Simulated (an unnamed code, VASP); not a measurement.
# CuO (P-1): VASP beside the unnamed code

Wanted: the spread between two codes on one cell, functional and k mesh. The cell is taken from a series of runs on this material, whose earlier steps may have relaxed, scaled, displaced or heated it; both programs get it as it stands.

Main program and level: unnamed code; plane waves, with VASP 6.6.1 beside it; PBEsol.

### Step 1. The structure

The structure is monoclinic, space group C2/c (No. 15). The conventional cell has a = 4.100 Å, b = 4.045 Å, c = 5.176 Å, α = 90.00°, β = 90.27°, γ = 90.00°. Nearest to Cu lie 4 O at 1.94 Å. Nearest to O lie 4 Cu at 1.94 Å. Farther neighbours and most contacts between anions are not listed.

Structure file:

```xyz
4
Lattice="2.0499 -2.0223 0.0000 2.0499 2.0223 0.0000 -0.0246 0.0000 5.1763" Properties=species:S:1:pos:R:3 pbc="T T T"
Cu    1.0127   -1.0111    2.5882
Cu    1.0249    1.0111    0.0000
O     2.0438   -2.0157    1.2941
O     2.0315    2.0157    3.8823
```

### Step 2. VASP: relaxation of cell and atoms, PBEsol

The relaxed volume is the usual yardstick between codes: in a stiff, nearly cubic crystal its relative difference is about their pressure difference at one cell divided by the bulk modulus.

Lines of VASP's logs that name or quote its potential files are left out.

File INCAR:

```
SYSTEM = CuO
PREC = Accurate
ENCUT = 600
EDIFF = 1E-07
NELM = 200
ISMEAR = -1
SIGMA = 0.05
LREAL = .FALSE.
ALGO = Normal
GGA = PS
NBANDS = 25
ISPIN = 2
MAGMOM = 0 0 0 0
LASPH = .TRUE.
LMAXMIX = 4
LORBIT = 11
LWAVE = .FALSE.
LCHARG = .FALSE.
ISIF = 3
IBRION = 2
NSW = 80
EDIFFG = -0.005
GGA_COMPAT = .FALSE.
NELMIN = 4
KPAR = 2
```

File POSCAR:

```
CuO
1.0
    2.0498980000     -2.0222690000      0.0000000000
    2.0498980000      2.0222690000      0.0000000000
   -0.0245660000      0.0000000000      5.1763390000
Cu O
2 2
Direct
    0.4999998770      0.0000001242      0.5000000966
    0.0000001236      0.4999998764      0.0000000000
    0.9983759599      0.0016237968      0.2500000483
    0.0016237962      0.9983759593      0.7499999517
```

File KPOINTS:

```
Automatic mesh
0
Gamma
13 13 8
0 0 0
```

PAW data sets: Cu and O (PBE family, release 64).

Run with:

```sh
$ mpirun -np 2 vasp_std
```

Numbers of over 12 decimals in the logs are rounded to 6 here.

Log:

```text
[banner, memory and clock lines left out]
running    2 mpi-ranks, on    1 nodes
 distrk:  each k-point on    1 cores,    2 groups
 distr:  one band on    1 cores,    1 groups

 POSCAR found type information on POSCAR CuO
 POSCAR found :  2 types and       4 ions
|                                                                             |
|               ----> ADVICE to this user running VASP <----                  |
|                                                                             |
|     You enforced a specific xc type in the INCAR file but a different       |
|     [... a line on the potential file left out ...]
|     I HOPE YOU KNOW WHAT YOU ARE DOING!                                     |
|                                                                             |

 LDA part: xc-table for (Slater+PW92), standard interpolation
 POSCAR, INCAR and KPOINTS ok, starting setup
 FFT: planning ... GRIDC
 FFT: planning ... GRID_SOFT
 FFT: planning ... GRID
 WAVECAR not read
 entering main loop
       N       E                     dE             d eps       ncg     rms          rms(c)
DAV:   1     0.310957646800E+03    0.31096E+03   -0.17807E+04 38917   0.235E+03
DAV:   2     0.134839224227E+02   -0.29747E+03   -0.27428E+03 37613   0.417E+02
DAV:   3    -0.262196145451E+02   -0.39704E+02   -0.37525E+02 46908   0.167E+02
DAV:   4    -0.276359488622E+02   -0.14163E+01   -0.14075E+01 46827   0.330E+01
DAV:   5    -0.276608553137E+02   -0.24906E-01   -0.24892E-01 48489   0.389E+00    0.179E+01
DAV:   6    -0.253921363230E+02    0.22687E+01   -0.39901E+01 53462   0.162E+02    0.139E+01
DAV:   7    -0.214245706740E+02    0.39676E+01   -0.10761E+01 45333   0.119E+02    0.252E+00
DAV:   8    -0.215332977551E+02   -0.10873E+00   -0.15341E+00 39030   0.834E+00    0.166E+00
DAV:   9    -0.214907102410E+02    0.42588E-01   -0.52881E-02 57207   0.631E+00    0.548E-01
DAV:  10    -0.214860102745E+02    0.47000E-02   -0.12801E-02 54701   0.165E+00    0.392E-01
DAV:  11    -0.214843832491E+02    0.16270E-02   -0.72572E-03 56769   0.960E-01    0.627E-02
DAV:  12    -0.214844006562E+02   -0.17407E-04   -0.51412E-04 54849   0.267E-01    0.488E-02
DAV:  13    -0.214844228491E+02   -0.22193E-04   -0.35974E-05 54005   0.862E-02    0.147E-02
DAV:  14    -0.214844206925E+02    0.21566E-05   -0.32725E-06 58000   0.526E-02    0.832E-03
DAV:  15    -0.214844202657E+02    0.42683E-06   -0.64764E-07 46908   0.185E-02    0.601E-03
DAV:  16    -0.214844199696E+02    0.29603E-06   -0.20608E-06 56783   0.141E-02    0.324E-04
DAV:  17    -0.214844199883E+02   -0.18628E-07   -0.98479E-08 23311   0.316E-03
   1 F= -.21484420E+02 E0= -.21474440E+02  d E =-.214844E+02  mag=     0.0000
[... from here on, the cycles between the ionic steps are left out ...]
   2 F= -.21488254E+02 E0= -.21478343E+02  d E =-.383441E-02  mag=     0.0000
   7 F= -.21490993E+02 E0= -.21481097E+02  d E =-.220947E-02  mag=    -0.0000
   8 F= -.21491005E+02 E0= -.21481108E+02  d E =-.119477E-04  mag=     0.0000
   9 F= -.21491033E+02 E0= -.21481134E+02  d E =-.397352E-04  mag=    -0.0000
  10 F= -.21491053E+02 E0= -.21481150E+02  d E =-.600424E-04  mag=     0.0000
  11 F= -.21491056E+02 E0= -.21481152E+02  d E =-.253428E-05  mag=     0.0000
  12 F= -.21491063E+02 E0= -.21481160E+02  d E =-.985083E-05  mag=    -0.0000
  13 F= -.21491076E+02 E0= -.21481173E+02  d E =-.230690E-04  mag=    -0.0000
  14 F= -.21491097E+02 E0= -.21481194E+02  d E =-.441813E-04  mag=    -0.0000
  15 F= -.21491133E+02 E0= -.21481230E+02  d E =-.793102E-04  mag=     0.0000
  16 F= -.21491141E+02 E0= -.21481238E+02  d E =-.817464E-05  mag=     0.0000
 ZBRENT: can't locate minimum, use default step
 trial-energy change:   -0.000008  1 .order   -0.000009   -0.000009   -0.000008
 step:   0.9646(harm=  1.8499)  dis= 0.00076  next Energy=   -21.491168 (dE=-0.353E-04)
 bond charge predicted
       N       E                     dE             d eps       ncg     rms          rms(c)
DAV:   1    -0.214911856201E+02   -0.44838E-04   -0.57860E-03 37643   0.585E-01    0.529E-02
DAV:   2    -0.214911734143E+02    0.12206E-04   -0.23645E-04 56474   0.234E-01    0.296E-02
DAV:   3    -0.214911631848E+02    0.10229E-04   -0.20722E-05 51043   0.154E-01    0.171E-02
DAV:   4    -0.214911583722E+02    0.48126E-05   -0.79788E-06 51249   0.982E-02    0.295E-03
DAV:   5    -0.214911584039E+02   -0.31715E-07   -0.18051E-06 52530   0.162E-02    0.126E-03
DAV:   6    -0.214911583981E+02    0.58467E-08   -0.44657E-08 20232   0.376E-03
  17 F= -.21491158E+02 E0= -.21481257E+02  d E =-.257853E-04  mag=    -0.0000
 curvature:  -1.16 expect dE=-0.802E-05 dE for cont linesearch -0.485E-05
 trial: gam=-0.23315 g(F)=  0.222E-05 g(S)=  0.469E-05 ort = 0.170E-04 (trialstep = 0.386E+00)
 search vector abs. value=  0.274E-05
 reached required accuracy - stopping structural energy minimisation
```

Parts of OUTCAR (step 2):

```text
ion  position               nearest neighbor table
   1  0.500  0.000  0.500-   4 1.94   3 1.94   4 1.94   3 1.94
   2  0.000  0.500  0.000-   4 1.94   3 1.94   3 1.94   4 1.94
   3  0.998  0.002  0.250-   1 1.94   2 1.94   2 1.94   1 1.94
   4  0.002  0.998  0.750-   1 1.94   2 1.94   1 1.94   2 1.94

  LATTYP: Found a base centered monoclinic cell.
 ALAT       =     4.0997960000
 B/A-ratio  =     0.9865217684
 C/A-ratio  =     1.2625987470
 COS(beta)  =    -0.0047457717

 Subroutine GETGRP returns: Found  4 space group operations
 (whereof  2 operations were pure point group operations)

The static configuration has the point symmetry S_2 .
 The point group associated with its full space group is C_2h.

 Found    371 irreducible k-points:

   k-points           NKPTS =    371   k-points in BZ     NKDIM =    371   number of bands    NBANDS=     25

   dimension x,y,z NGX =    24 NGY =   24 NGZ =   42
   dimension x,y,z NGXF=    48 NGYF=   48 NGZF=   84

   ENCUT  =  600.0 eV  44.10 Ry    6.64 a.u.   5.75  5.75 10.34*2*pi/ulx,y,z

   NELECT =      34.0000    total number of electrons

 k-points in reciprocal lattice and weights: Automatic mesh
   0.00000000  0.00000000  0.00000000       0.001
   0.07692308  0.00000000 -0.00000000       0.003
   0.15384615  0.00000000  0.00000000       0.003
   0.23076923  0.00000000 -0.00000000       0.003
   0.30769231  0.00000000  0.00000000       0.003
   0.38461538  0.00000000  0.00000000       0.003
   0.46153846  0.00000000 -0.00000000       0.003
   0.07692308  0.07692308 -0.00000000       0.001
   0.15384615  0.07692308 -0.00000000       0.003
[...]
0.46153846  0.46153846  0.50000000       0.001
  -0.46153846  0.46153846  0.50000000       0.001

 average (electrostatic) potential at core
       1 -66.0756       2 -66.0756       3 -70.9274       4 -70.9274

 E-fermi :   5.1807

 spin component 1
 k-point     1 :       0.0000    0.0000    0.0000
  band No.  band energies     occupation
    ...
     12       2.6664      1.00000
     13       2.6666      1.00000
     14       2.6970      1.00000
     15       2.7921      1.00000
     16       3.1750      1.00000
     17       5.8675      0.00000
     18       5.8678      0.00000
     19       6.6215      0.00000
     20      11.1893      0.00000
     21      12.5683      0.00000
    ...

 k-point     2 :       0.0769    0.0000   -0.0000
  band No.  band energies     occupation
    ...
     12       2.6658      1.00000
     13       2.6982      1.00000
     14       2.7880      1.00000
     15       2.8416      1.00000
     16       3.1968      1.00000
     17       5.7592      0.00001
     18       5.8555      0.00000
     19       6.8257      0.00000
     20      11.4178      0.00000
     21      12.3927      0.00000
    ...

 k-point     3 :       0.1538    0.0000    0.0000
  band No.  band energies     occupation
    ...
     12       2.6621      1.00000
     13       2.6636      1.00000
     14       2.9606      1.00000
     15       2.9965      1.00000
     16       3.2285      1.00000
     17       5.5315      0.00090
     18       5.8212      0.00000
     19       7.3489      0.00000
     20      11.8828      0.00000
     21      12.0243      0.00000
    ...

 k-point     4 :       0.2308    0.0000   -0.0000
  band No.  band energies     occupation
    ...
     12       2.6014      1.00000
     13       2.6595      1.00000
     14       3.1040      1.00000
     15       3.1938      1.00000
     16       3.2427      1.00000
     17       5.3544      0.03005
     18       5.7719      0.00001
     19       8.0288      0.00000
     20      11.1273      0.00000
     21      12.8687      0.00000
    ...

 k-point     5 :       0.3077    0.0000    0.0000
  band No.  band energies     occupation
    ...
     12       2.6543      1.00000
     13       2.7194      1.00000
     14       3.1809      1.00000
     15       3.2692      1.00000
     16       3.3817      1.00000
     17       5.3061      0.07528
     18       5.7182      0.00002
     19       8.7195      0.00000
     20      10.3466      0.00000
     21      13.8508      0.00000
    ...

 k-point     6 :       0.3846    0.0000    0.0000
  band No.  band energies     occupation
    ...
     12       2.6492      1.00000
     13       2.8335      1.00000
     14       3.2016      1.00000
     15       3.3824      1.00000
     16       3.5265      1.00000
     17       5.3459      0.03543
     18       5.6725      0.00005
     19       8.9914      0.00000
     20      10.1537      0.00000
     21      13.1545      0.00000
    ...

  Total        0.0075201      0.0118390     -0.0088258      0.0000000      0.0000000     -0.0075621
  in kB        0.2815543      0.4432532     -0.3304397      0.0000000      0.0000000     -0.2831269
  external PRESSURE =       0.1314559 kB  Pullay stress =       0.0000000 kB

  energy-cutoff  :      600.00
  volume of cell :       42.79
      direct lattice vectors                 reciprocal lattice vectors
     2.047578812 -2.047319151  0.003500622     0.244189547 -0.244221815  0.000759396
     2.047578812  2.047319151  0.003500622     0.244189547  0.244221815  0.000759396
    -0.015872904  0.000000000  5.104051433    -0.000334956  0.000000000  0.195921749

 POSITION                                       TOTAL-FORCE (eV/Angst)
 -----------------------------------------------------------------------------------
      1.01585     -1.02366      2.55378        -0.000000      0.000000      0.000000
      1.02379      1.02366      0.00175        -0.000000      0.000000      0.000000
      2.04361     -2.04482      1.27951         0.000000     -0.004797     -0.000000
      2.03567      2.04482      3.83154         0.000000      0.004797      0.000000
 -----------------------------------------------------------------------------------
    total drift:                                0.001127      0.000163      0.000028

  FREE ENERGIE OF THE ION-ELECTRON SYSTEM (eV)
  ---------------------------------------------------
  free  energy   TOTEN  =       -21.4911583981 eV

  energy  without entropy=      -21.4713561395  energy(sigma->0) =      -21.48125727

 reached required accuracy - stopping structural energy minimisation

 total charge
# of ion       s       p       d       tot
------------------------------------------
    1        0.408   0.421   9.127   9.957
    2        0.408   0.421   9.127   9.957
    3        1.569   3.377   0.000   4.945
    4        1.569   3.377   0.000   4.945
--------------------------------------------------
tot          3.954   7.596  18.255  29.805

 magnetization (x)
# of ion       s       p       d       tot
------------------------------------------
    1        0.000  -0.000  -0.000  -0.000
    2        0.000  -0.000  -0.000  -0.000
    3       -0.000  -0.000   0.000  -0.000
    4       -0.000  -0.000   0.000  -0.000
--------------------------------------------------
tot         -0.000  -0.000  -0.000  -0.000

[... 1 further part left out ...]
```

This run allows spin, but its moments start at zero, where symmetry between the spins tends to hold them, although Cu can carry a moment. Oxides and halides of Cu are often magnetic insulators, and a metal at this level, without U or exact exchange, may be an artefact.

(Part 1 of 2 ends here.)

[Lines on the potential files, build, host, timing and source positions are cut from VASP's logs without a mark.]

[Logs are printed without paths, hosts, clocks, repeated set-up lines and the standing remarks that a program may print on its own settings, such as how far it seeks lower states.]

[Hosts, paths, dates, database ids (printed as entryN), source tags and the programs' standing remarks are cut or masked in the printed files.]

[VASP runs that did not converge can be left out without a line of their own.]
